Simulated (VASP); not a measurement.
## SrFe2As2: how cutoff and mesh change the moments

How far do the magnetic moments of SrFe2As2 depend on cutoff and mesh? The starting structure is a measured crystal structure from the Crystallography Open Database. The reference starts from antiferromagnetic moments, in one pattern that fits into this cell.

Calculated with VASP 6.6.1; Kohn-Sham DFT with plane waves and PAW; PBEsol.

### Step 1. Set-up

It takes space group Fmmm (No. 69, orthorhombic). The conventional cell has a = 5.518 Å, b = 5.578 Å, c = 12.296 Å, α = 90.00°, β = 90.00°, γ = 90.00°. Sr has 8 As at 3.24 to 3.27 Å nearest. Nearest to As lie 4 Fe at 2.39 Å and 4 Sr at 3.24 to 3.27 Å. Fe has 4 As at 2.39 Å nearest. Farther neighbours are not listed.

### Step 2. Reference run

INCAR reads:

```
SYSTEM = SrFe2As2
PREC = Accurate
ENCUT = 400
EDIFF = 1E-06
NELM = 150
ISMEAR = 1
SIGMA = 0.1
LREAL = .FALSE.
ALGO = Normal
GGA = PS
NBANDS = 26
ISPIN = 2
MAGMOM = 0 0 0 3 -3
LMAXMIX = 4
LORBIT = 11
LWAVE = .FALSE.
LCHARG = .FALSE.
KPAR = 4
```

POSCAR reads:

```
SrFe2As2
1.0
    0.0000000000      2.7891500000      6.1482500000
    2.7587500000      0.0000000000      6.1482500000
    2.7587500000      2.7891500000      0.0000000000
Sr As Fe
1 2 2
Direct
    0.0000000000      0.0000000000      0.0000000000
    0.6388000000      0.6388000000      0.3612000000
    0.3612000000      0.3612000000      0.6388000000
    0.2500000000      0.2500000000      0.2500000000
    0.7500000000      0.7500000000      0.7500000000
```

KPOINTS reads:

```
Automatic mesh
0
Gamma
8 8 8
0 0 0
```

PAW data sets: Sr_sv, As and Fe (PBE family, release 64).

Command:

```bash
> mpirun -np 4 vasp_std
```

Log:

```text
[banner, memory and clock lines left out]
running    4 mpi-ranks, on    1 nodes
 distrk:  each k-point on    1 cores,    4 groups
 distr:  one band on    1 cores,    1 groups

 POSCAR found type information on POSCAR SrAsFe
 POSCAR found :  3 types and       5 ions
|                                                                             |
|               ----> ADVICE to this user running VASP <----                  |
|                                                                             |
|     You enforced a specific xc type in the INCAR file but a different       |
|     [... a line on the potential file left out ...]
|     I HOPE YOU KNOW WHAT YOU ARE DOING!                                     |
|                                                                             |

 LDA part: xc-table for (Slater+PW92), standard interpolation
 POSCAR, INCAR and KPOINTS ok, starting setup
 FFT: planning ... GRIDC
 FFT: planning ... GRID_SOFT
 FFT: planning ... GRID
 WAVECAR not read
 entering main loop
       N       E                     dE             d eps       ncg     rms          rms(c)
DAV:   1     0.241051410262E+03    0.24105E+03   -0.13122E+04  9880   0.113E+03
DAV:   2    -0.150989212733E+02   -0.25615E+03   -0.24571E+03  9892   0.302E+02
DAV:   3    -0.352796409201E+02   -0.20181E+02   -0.19546E+02 13012   0.918E+01
DAV:   4    -0.363139263547E+02   -0.10343E+01   -0.10248E+01 16494   0.200E+01
DAV:   5    -0.363504959529E+02   -0.36570E-01   -0.36522E-01 14660   0.293E+00    0.281E+01
DAV:   6    -0.484072014168E+02   -0.12057E+02   -0.10517E+02 14092   0.123E+02    0.454E+01
DAV:   7    -0.323428332516E+02    0.16064E+02   -0.56113E+01 12794   0.101E+02    0.721E+00
DAV:   8    -0.327675120274E+02   -0.42468E+00   -0.56429E+00 12796   0.116E+01    0.688E+00
DAV:   9    -0.325833896858E+02    0.18412E+00   -0.74932E-01 16948   0.869E+00    0.316E+00
DAV:  10    -0.325847493776E+02   -0.13597E-02   -0.53187E-02 12588   0.140E+00    0.184E+00
DAV:  11    -0.325869488522E+02   -0.21995E-02   -0.17220E-02 15546   0.155E+00    0.913E-01
DAV:  12    -0.325845679182E+02    0.23809E-02   -0.75824E-03 15974   0.102E+00    0.248E-01
DAV:  13    -0.325848533962E+02   -0.28548E-03   -0.15782E-03 15230   0.352E-01    0.230E-01
DAV:  14    -0.325849527039E+02   -0.99308E-04   -0.29089E-04 16302   0.204E-01    0.162E-01
DAV:  15    -0.325850647242E+02   -0.11202E-03   -0.37835E-04 15342   0.247E-01    0.100E-01
DAV:  16    -0.325850803410E+02   -0.15617E-04   -0.15888E-04 15660   0.152E-01    0.391E-02
DAV:  17    -0.325850823389E+02   -0.19979E-05   -0.67081E-05 16310   0.102E-01    0.650E-03
DAV:  18    -0.325850824749E+02   -0.13606E-06   -0.62588E-06 10740   0.155E-02
   1 F= -.32585082E+02 E0= -.32586444E+02  d E =0.408564E-02  mag=     0.0000
```

Wall time 88 s (4 MPI ranks of AMD EPYC 9R45, shared host); peak memory 1.8 GiB; 5.8 min of CPU time.

Lines that name or quote the potential files are left out of all logs, and their timing lines are given in words.

From OUTCAR (step 2):

```text
ion  position               nearest neighbor table
   1  0.000  0.000  0.000-   2 3.24   2 3.24   3 3.24   3 3.24   3 3.27   2 3.27   2 3.27   3 3.27
                             4 3.65   5 3.65   5 3.65   4 3.65   5 3.65   4 3.65   5 3.65   4 3.65
   2  0.639  0.639  0.361-   4 2.39   4 2.39   5 2.39   5 2.39   1 3.24   1 3.24   1 3.27   1 3.27

  LATTYP: Found a face centered orthorhombic cell.
 ALAT       =     5.5175000000
 B/A-ratio  =     1.0110194835
 C/A-ratio  =     2.2286361577

 Subroutine GETGRP returns: Found  8 space group operations
 (whereof  8 operations were pure point group operations)

The static configuration has the point symmetry D_2h.

 Found     95 irreducible k-points:

   k-points           NKPTS =     95   k-points in BZ     NKDIM =     95   number of bands    NBANDS=     26

   dimension x,y,z NGX =    48 NGY =   48 NGZ =   28
   dimension x,y,z NGXF=    96 NGYF=   96 NGZF=   56

   ENCUT  =  400.0 eV  29.40 Ry    5.42 a.u.  11.01 10.99  6.40*2*pi/ulx,y,z

   NELECT =      36.0000    total number of electrons

 k-points in reciprocal lattice and weights: Automatic mesh
   0.00000000  0.00000000  0.00000000       0.002
   0.12500000  0.00000000  0.00000000       0.016
   0.25000000  0.00000000  0.00000000       0.016
   0.37500000 -0.00000000  0.00000000       0.016
   0.50000000  0.00000000  0.00000000       0.008
   0.12500000  0.12500000  0.00000000       0.004
   0.25000000  0.12500000  0.00000000       0.016
   0.37500000  0.12500000  0.00000000       0.016
   0.50000000  0.12500000  0.00000000       0.016
[...]
-0.12500000  0.37500000  0.50000000       0.004
   0.00000000  0.50000000  0.50000000       0.002

 average (electrostatic) potential at core
       1 -36.3448       2 -49.2807       3 -49.2807       4 -43.9441       5 -43.9441

 E-fermi :   4.9574

 spin component 1
 k-point     1 :       0.0000    0.0000    0.0000
  band No.  band energies     occupation
    ...
     14       3.3366      1.00000
     15       4.6121      1.00001
     16       4.7904      1.01986
     17       4.7936      1.02130
     18       4.8141      1.03049
     19       5.6309     -0.00000
     20       5.6494     -0.00000
     21       7.2155      0.00000
     22       7.2388      0.00000
     23       7.3210      0.00000
    ...

 k-point     2 :       0.1250    0.0000    0.0000
  band No.  band energies     occupation
    ...
     14       3.3696      1.00000
     15       4.3946      1.00000
     16       4.6370      1.00003
     17       4.6981      1.00076
     18       4.8481      1.03229
     19       5.5677     -0.00000
     20       5.7004     -0.00000
     21       6.8809     -0.00000
     22       7.0018      0.00000
     23       7.5156      0.00000
    ...

 k-point     3 :       0.2500    0.0000    0.0000
  band No.  band energies     occupation
    ...
     14       3.3682      1.00000
     15       3.9860      1.00000
     16       4.4369      1.00000
     17       4.4568      1.00000
     18       4.8493      1.03165
     19       5.3250     -0.00000
     20       5.8998     -0.00000
     21       6.6436     -0.00000
     22       7.0216      0.00000
     23       7.5318      0.00000
    ...

 k-point     4 :       0.3750   -0.0000    0.0000
  band No.  band energies     occupation
    ...
     14       3.2894      1.00000
     15       3.6776      1.00000
     16       4.0943      1.00000
     17       4.2738      1.00000
     18       4.7664      1.01056
     19       5.3198     -0.00000
     20       5.9591     -0.00000
     21       6.5175     -0.00000
     22       6.7137     -0.00000
     23       7.9140      0.00000
    ...

 k-point     5 :       0.5000    0.0000    0.0000
  band No.  band energies     occupation
    ...
     14       3.4740      1.00000
     15       3.4785      1.00000
     16       3.8293      1.00000
     17       4.2272      1.00000
     18       4.7042      1.00100
     19       5.4939     -0.00000
     20       5.8958     -0.00000
     21       6.1049     -0.00000
     22       6.9767      0.00000
     23       7.7793      0.00000
    ...

 k-point     6 :       0.1250    0.1250    0.0000
  band No.  band energies     occupation
    ...
     14       3.3445      1.00000
     15       4.5277      1.00000
     16       4.8065      1.02724
     17       4.8111      1.02927
     18       4.8119      1.02959
     19       5.6309     -0.00000
     20       5.7744     -0.00000
     21       6.9489     -0.00000
     22       7.2302      0.00000
     23       7.2429      0.00000
    ...

  Total       -2.5862899     -3.2561639     -3.9461598      0.0000000      0.0000000      0.0000000
  in kB      -43.7947503    -55.1380122    -66.8220073      0.0000000      0.0000000      0.0000000
  external PRESSURE =     -55.2515899 kB  Pullay stress =       0.0000000 kB

  energy-cutoff  :      400.00
  volume of cell :       94.62
      direct lattice vectors                 reciprocal lattice vectors
     0.000000000  2.789150000  6.148250000    -0.181241504  0.179266085  0.081323954
     2.758750000  0.000000000  6.148250000     0.181241504 -0.179266085  0.081323954
     2.758750000  2.789150000  0.000000000     0.181241504  0.179266085 -0.081323954

 POSITION                                       TOTAL-FORCE (eV/Angst)
 -----------------------------------------------------------------------------------
      0.00000      0.00000      0.00000         0.000000     -0.000000     -0.000000
      2.75875      2.78915      7.85500         0.000000     -0.000000      1.058142
      2.75875      2.78915      4.44150         0.000000     -0.000000     -1.058142
      1.37938      1.39457      3.07412         0.000000     -0.000000      0.000000
      4.13813      4.18372      9.22237        -0.000000      0.000000     -0.000000
 -----------------------------------------------------------------------------------
    total drift:                                0.000000     -0.000000      0.000000

  FREE ENERGIE OF THE ION-ELECTRON SYSTEM (eV)
  ---------------------------------------------------
  free  energy   TOTEN  =       -32.5850824749 eV

  energy  without entropy=      -32.5891681154  energy(sigma->0) =      -32.58644436

 total charge
# of ion       s       p       d       tot
------------------------------------------
    1        2.007   5.734   0.233   7.974
    2        1.210   1.581   0.063   2.854
    3        1.210   1.581   0.063   2.854
    4        0.389   0.460   6.365   7.214
    5        0.389   0.460   6.365   7.214
--------------------------------------------------
tot          5.205   9.815  13.090  28.110

 magnetization (x)
# of ion       s       p       d       tot
------------------------------------------
    1        0.000   0.000   0.000   0.000
    2        0.000   0.000   0.000   0.000
    3        0.000   0.000   0.000   0.000
    4        0.021   0.035   1.673   1.730
    5       -0.021  -0.035  -1.673  -1.730
--------------------------------------------------
tot          0.000   0.000   0.000   0.000

[... 1 further part left out ...]
```

The PAW data sets were made with PBE, which is usual practice but a small mismatch for other functionals. At this level the cell is under a tension of 5.5 GPa, so at these settings it is away from equilibrium.

Reference: the moments inside the Fe spheres have a mean size of 1.73 μB, and the cell carries 0.00 μB, with no gap.

### Step 3. Run with a 4×4×4 mesh

Against step 2 the input has a 4×4×4 mesh.

INCAR is that of step 2.

POSCAR is that of step 2.

KPOINTS reads:

```
Automatic mesh
0
Gamma
4 4 4
0 0 0
```

Command:

```bash
> mpirun -np 4 vasp_std
```

Log:

```text
[banner, memory and clock lines left out]
running    4 mpi-ranks, on    1 nodes
[...]
[... a notice as in an earlier step ...]

 LDA part: xc-table for (Slater+PW92), standard interpolation
 POSCAR, INCAR and KPOINTS ok, starting setup
[...]
entering main loop
       N       E                     dE             d eps       ncg     rms          rms(c)
DAV:   1     0.244898856517E+03    0.24490E+03   -0.13101E+04  1872   0.114E+03
DAV:   2    -0.139336179527E+02   -0.25883E+03   -0.24826E+03  1876   0.302E+02
DAV:   3    -0.351799913582E+02   -0.21246E+02   -0.20528E+02  2386   0.938E+01
DAV:   4    -0.362870323178E+02   -0.11070E+01   -0.10962E+01  3152   0.207E+01
[...]
DAV:  17    -0.325675574774E+02   -0.16953E-04   -0.43862E-04  3046   0.206E-01    0.145E-02
DAV:  18    -0.325675583835E+02   -0.90604E-06   -0.20285E-05  2352   0.274E-02    0.916E-03
DAV:  19    -0.325675583306E+02    0.52841E-07   -0.38414E-06  1202   0.247E-02
   1 F= -.32567558E+02 E0= -.32568056E+02  d E =0.149359E-02  mag=     0.0000
```

Wall time 22 s (4 MPI ranks); peak memory 1.2 GiB; 85 s of CPU time.

From OUTCAR (step 3):

```text
  Total       -2.6103507     -3.2624612     -4.2486656      0.0000000      0.0000000      0.0000000
  in kB      -44.2021821    -55.2446481    -71.9444679      0.0000000      0.0000000      0.0000000
  external PRESSURE =     -57.1304327 kB  Pullay stress =       0.0000000 kB

 POSITION                                       TOTAL-FORCE (eV/Angst)
 -----------------------------------------------------------------------------------
      0.00000      0.00000      0.00000         0.000000     -0.000000     -0.000000
      2.75875      2.78915      7.85500         0.000000     -0.000000      1.156444
      2.75875      2.78915      4.44150         0.000000     -0.000000     -1.156444
      1.37938      1.39457      3.07412         0.000000      0.000000     -0.000000
      4.13813      4.18372      9.22237        -0.000000      0.000000     -0.000000
 -----------------------------------------------------------------------------------
    total drift:                                0.000000     -0.000000      0.000000

  FREE ENERGIE OF THE ION-ELECTRON SYSTEM (eV)
  ---------------------------------------------------
  free  energy   TOTEN  =       -32.5675583306 eV

  energy  without entropy=      -32.5690519247  energy(sigma->0) =      -32.56805620

 magnetization (x)
# of ion       s       p       d       tot
------------------------------------------
    1        0.000   0.000   0.000   0.000
    2        0.000   0.000   0.000   0.000
    3        0.000   0.000   0.000   0.000
    4        0.021   0.033   1.618   1.671
    5       -0.021  -0.033  -1.618  -1.671
--------------------------------------------------
tot          0.000   0.000  -0.000  -0.000

[... 1 part as in an earlier step ...]

[... 2 further parts left out ...]
[key lines of the parts left out:]
E-fermi :   4.9726
```

A 4×4×4 mesh: the moments inside the Fe spheres have a mean size of 1.67 μB, and the cell carries 0.00 μB, with no gap.

### Step 4. Run with a 10×10×10 mesh

Against step 2 the input has a 10×10×10 mesh.

INCAR is that of step 3.

POSCAR is that of step 3.

KPOINTS reads:

```
Automatic mesh
0
Gamma
10 10 10
0 0 0
```

Command:

```bash
> mpirun -np 4 vasp_std
```

Log:

```text
[... set-up lines as in an earlier step ...]
 entering main loop
       N       E                     dE             d eps       ncg     rms          rms(c)
DAV:   1     0.241798381506E+03    0.24180E+03   -0.13118E+04 17784   0.114E+03
DAV:   2    -0.147974991025E+02   -0.25660E+03   -0.24589E+03 17820   0.301E+02
DAV:   3    -0.352761328440E+02   -0.20479E+02   -0.19828E+02 23348   0.926E+01
DAV:   4    -0.363110703922E+02   -0.10349E+01   -0.10258E+01 29586   0.201E+01
[...]
DAV:  16    -0.325840900325E+02   -0.15013E-04   -0.14243E-04 28292   0.144E-01    0.415E-02
DAV:  17    -0.325840918015E+02   -0.17690E-05   -0.67004E-05 29384   0.105E-01    0.646E-03
DAV:  18    -0.325840920977E+02   -0.29624E-06   -0.72073E-06 19296   0.161E-02
   1 F= -.32584092E+02 E0= -.32585272E+02  d E =0.354024E-02  mag=     0.0000
```

The job ended after 2.4 min (4 MPI ranks; peak memory 2.5 GiB; 9.5 min of CPU time).

From OUTCAR (step 4):

```text
  Total       -2.5706495     -3.2518652     -3.9285914      0.0000000      0.0000000      0.0000000
  in kB      -43.5299056    -55.0652202    -66.5245137      0.0000000      0.0000000      0.0000000
  external PRESSURE =     -55.0398798 kB  Pullay stress =       0.0000000 kB

 POSITION                                       TOTAL-FORCE (eV/Angst)
 -----------------------------------------------------------------------------------
      0.00000      0.00000      0.00000        -0.000000     -0.000000      0.000000
      2.75875      2.78915      7.85500        -0.000000     -0.000000      1.051537
      2.75875      2.78915      4.44150        -0.000000     -0.000000     -1.051537
      1.37938      1.39457      3.07412         0.000000      0.000000      0.000000
      4.13813      4.18372      9.22237        -0.000000      0.000000     -0.000000
 -----------------------------------------------------------------------------------
    total drift:                                0.000000     -0.000000      0.000000

  FREE ENERGIE OF THE ION-ELECTRON SYSTEM (eV)
  ---------------------------------------------------
  free  energy   TOTEN  =       -32.5840920977 eV

  energy  without entropy=      -32.5876323363  energy(sigma->0) =      -32.58527218

 magnetization (x)
# of ion       s       p       d       tot
------------------------------------------
    1        0.000   0.000   0.000   0.000
    2        0.000   0.000   0.000   0.000
    3        0.000   0.000   0.000   0.000
    4        0.021   0.035   1.675   1.731
    5       -0.021  -0.035  -1.675  -1.731
--------------------------------------------------
tot          0.000   0.000   0.000   0.000

[... 1 part as in an earlier step ...]

[... 2 further parts left out ...]
[key lines of the parts left out:]
E-fermi :   4.9624
```

A 10×10×10 mesh: the moments inside the Fe spheres have a mean size of 1.73 μB, and the cell carries 0.00 μB, with no gap.

### Step 5. Run with a cutoff of 430 eV

Against step 2 the input has ENCUT = 430.

Changes to INCAR since step 4:

```diff
@@ -2,3 +2,3 @@
 PREC = Accurate
-ENCUT = 400
+ENCUT = 430
 EDIFF = 1E-06
```

POSCAR is that of step 4.

KPOINTS reads:

```
Automatic mesh
0
Gamma
8 8 8
0 0 0
```

Command:

```bash
> mpirun -np 4 vasp_std
```

Log:

```text
[... set-up lines as in an earlier step ...]
 entering main loop
       N       E                     dE             d eps       ncg     rms          rms(c)
DAV:   1     0.251106833791E+03    0.25111E+03   -0.13708E+04  9880   0.120E+03
DAV:   2    -0.135264582635E+02   -0.26463E+03   -0.25394E+03  9908   0.308E+02
DAV:   3    -0.352226907961E+02   -0.21696E+02   -0.21015E+02 13012   0.960E+01
DAV:   4    -0.363055810402E+02   -0.10829E+01   -0.10746E+01 16272   0.205E+01
[...]
DAV:  16    -0.325844011736E+02   -0.15717E-04   -0.15545E-04 15702   0.149E-01    0.397E-02
DAV:  17    -0.325844032258E+02   -0.20522E-05   -0.67410E-05 16320   0.103E-01    0.658E-03
DAV:  18    -0.325844033530E+02   -0.12720E-06   -0.65074E-06 10748   0.156E-02
   1 F= -.32584403E+02 E0= -.32585766E+02  d E =0.408670E-02  mag=     0.0000
```

Elapsed: 84 s, on 4 MPI ranks; peak memory 1.9 GiB; 5.5 min of CPU time.

Parts of OUTCAR (step 5):

```text
  Total       -2.5549409     -3.2247769     -3.9139155     -0.0000000      0.0000000      0.0000000
  in kB      -43.2639050    -54.6065236    -66.2760005     -0.0000000      0.0000000      0.0000000
  external PRESSURE =     -54.7154764 kB  Pullay stress =       0.0000000 kB

 POSITION                                       TOTAL-FORCE (eV/Angst)
 -----------------------------------------------------------------------------------
      0.00000      0.00000      0.00000         0.000000      0.000000      0.000000
      2.75875      2.78915      7.85500         0.000000      0.000000      1.058145
      2.75875      2.78915      4.44150         0.000000      0.000000     -1.058145
      1.37938      1.39457      3.07412        -0.000000     -0.000000      0.000000
      4.13813      4.18372      9.22237         0.000000     -0.000000     -0.000000
 -----------------------------------------------------------------------------------
    total drift:                                0.000000     -0.000000      0.000000

  FREE ENERGIE OF THE ION-ELECTRON SYSTEM (eV)
  ---------------------------------------------------
  free  energy   TOTEN  =       -32.5844033530 eV

  energy  without entropy=      -32.5884900544  energy(sigma->0) =      -32.58576559

[... 2 parts as in an earlier step ...]

[... 2 further parts left out ...]
[key lines of the parts left out:]
E-fermi :   4.9571
```

A cutoff of 430 eV: the moments inside the Fe spheres have a mean size of 1.73 μB, and the cell carries 0.00 μB, with no gap.

### Step 6. Comparison

```tsv
run	mean size of the moment on Fe (μB)	cell (μB)	gap on the mesh (eV)	core minutes
reference	1.73	0.0	none	5.87
a 4×4×4 mesh	1.67	0.0	none	1.47
a 10×10×10 mesh	1.73	0.0	none	9.6
a cutoff of 430 eV	1.73	0.0	none	5.6
```

Core minutes are wall time times ranks of the run shown, on a shared host.

### Step 7. Outcome

```yaml
mean_size_of_the_moment_on_fe_reference: 1.73 μB
mean_size_of_the_moment_on_fe_a_4x4x4_mesh: 1.67 μB
mean_size_of_the_moment_on_fe_a_10x10x10_mesh: 1.73 μB
mean_size_of_the_moment_on_fe_a_cutoff_of_430_ev: 1.73 μB
```

In words: The Fe moment is 1.73 μB in the reference and moves most with a 4×4×4 mesh, by -0.059 μB. On finer settings it changes by +0.001 μB with a 10×10×10 mesh. The functional and the magnetic order aren't tested here. Further runs on this material are not shown.

[Lines on the potential files, build, host, timing and source positions are cut from VASP's logs without a mark.]

[Logs are printed without paths, hosts, clocks, repeated set-up lines and the standing remarks that a program may print on its own settings, such as how far it seeks lower states.]

[Hosts, paths, dates, database ids (printed as entryN), source tags and the programs' standing remarks are cut or masked in the printed files.]
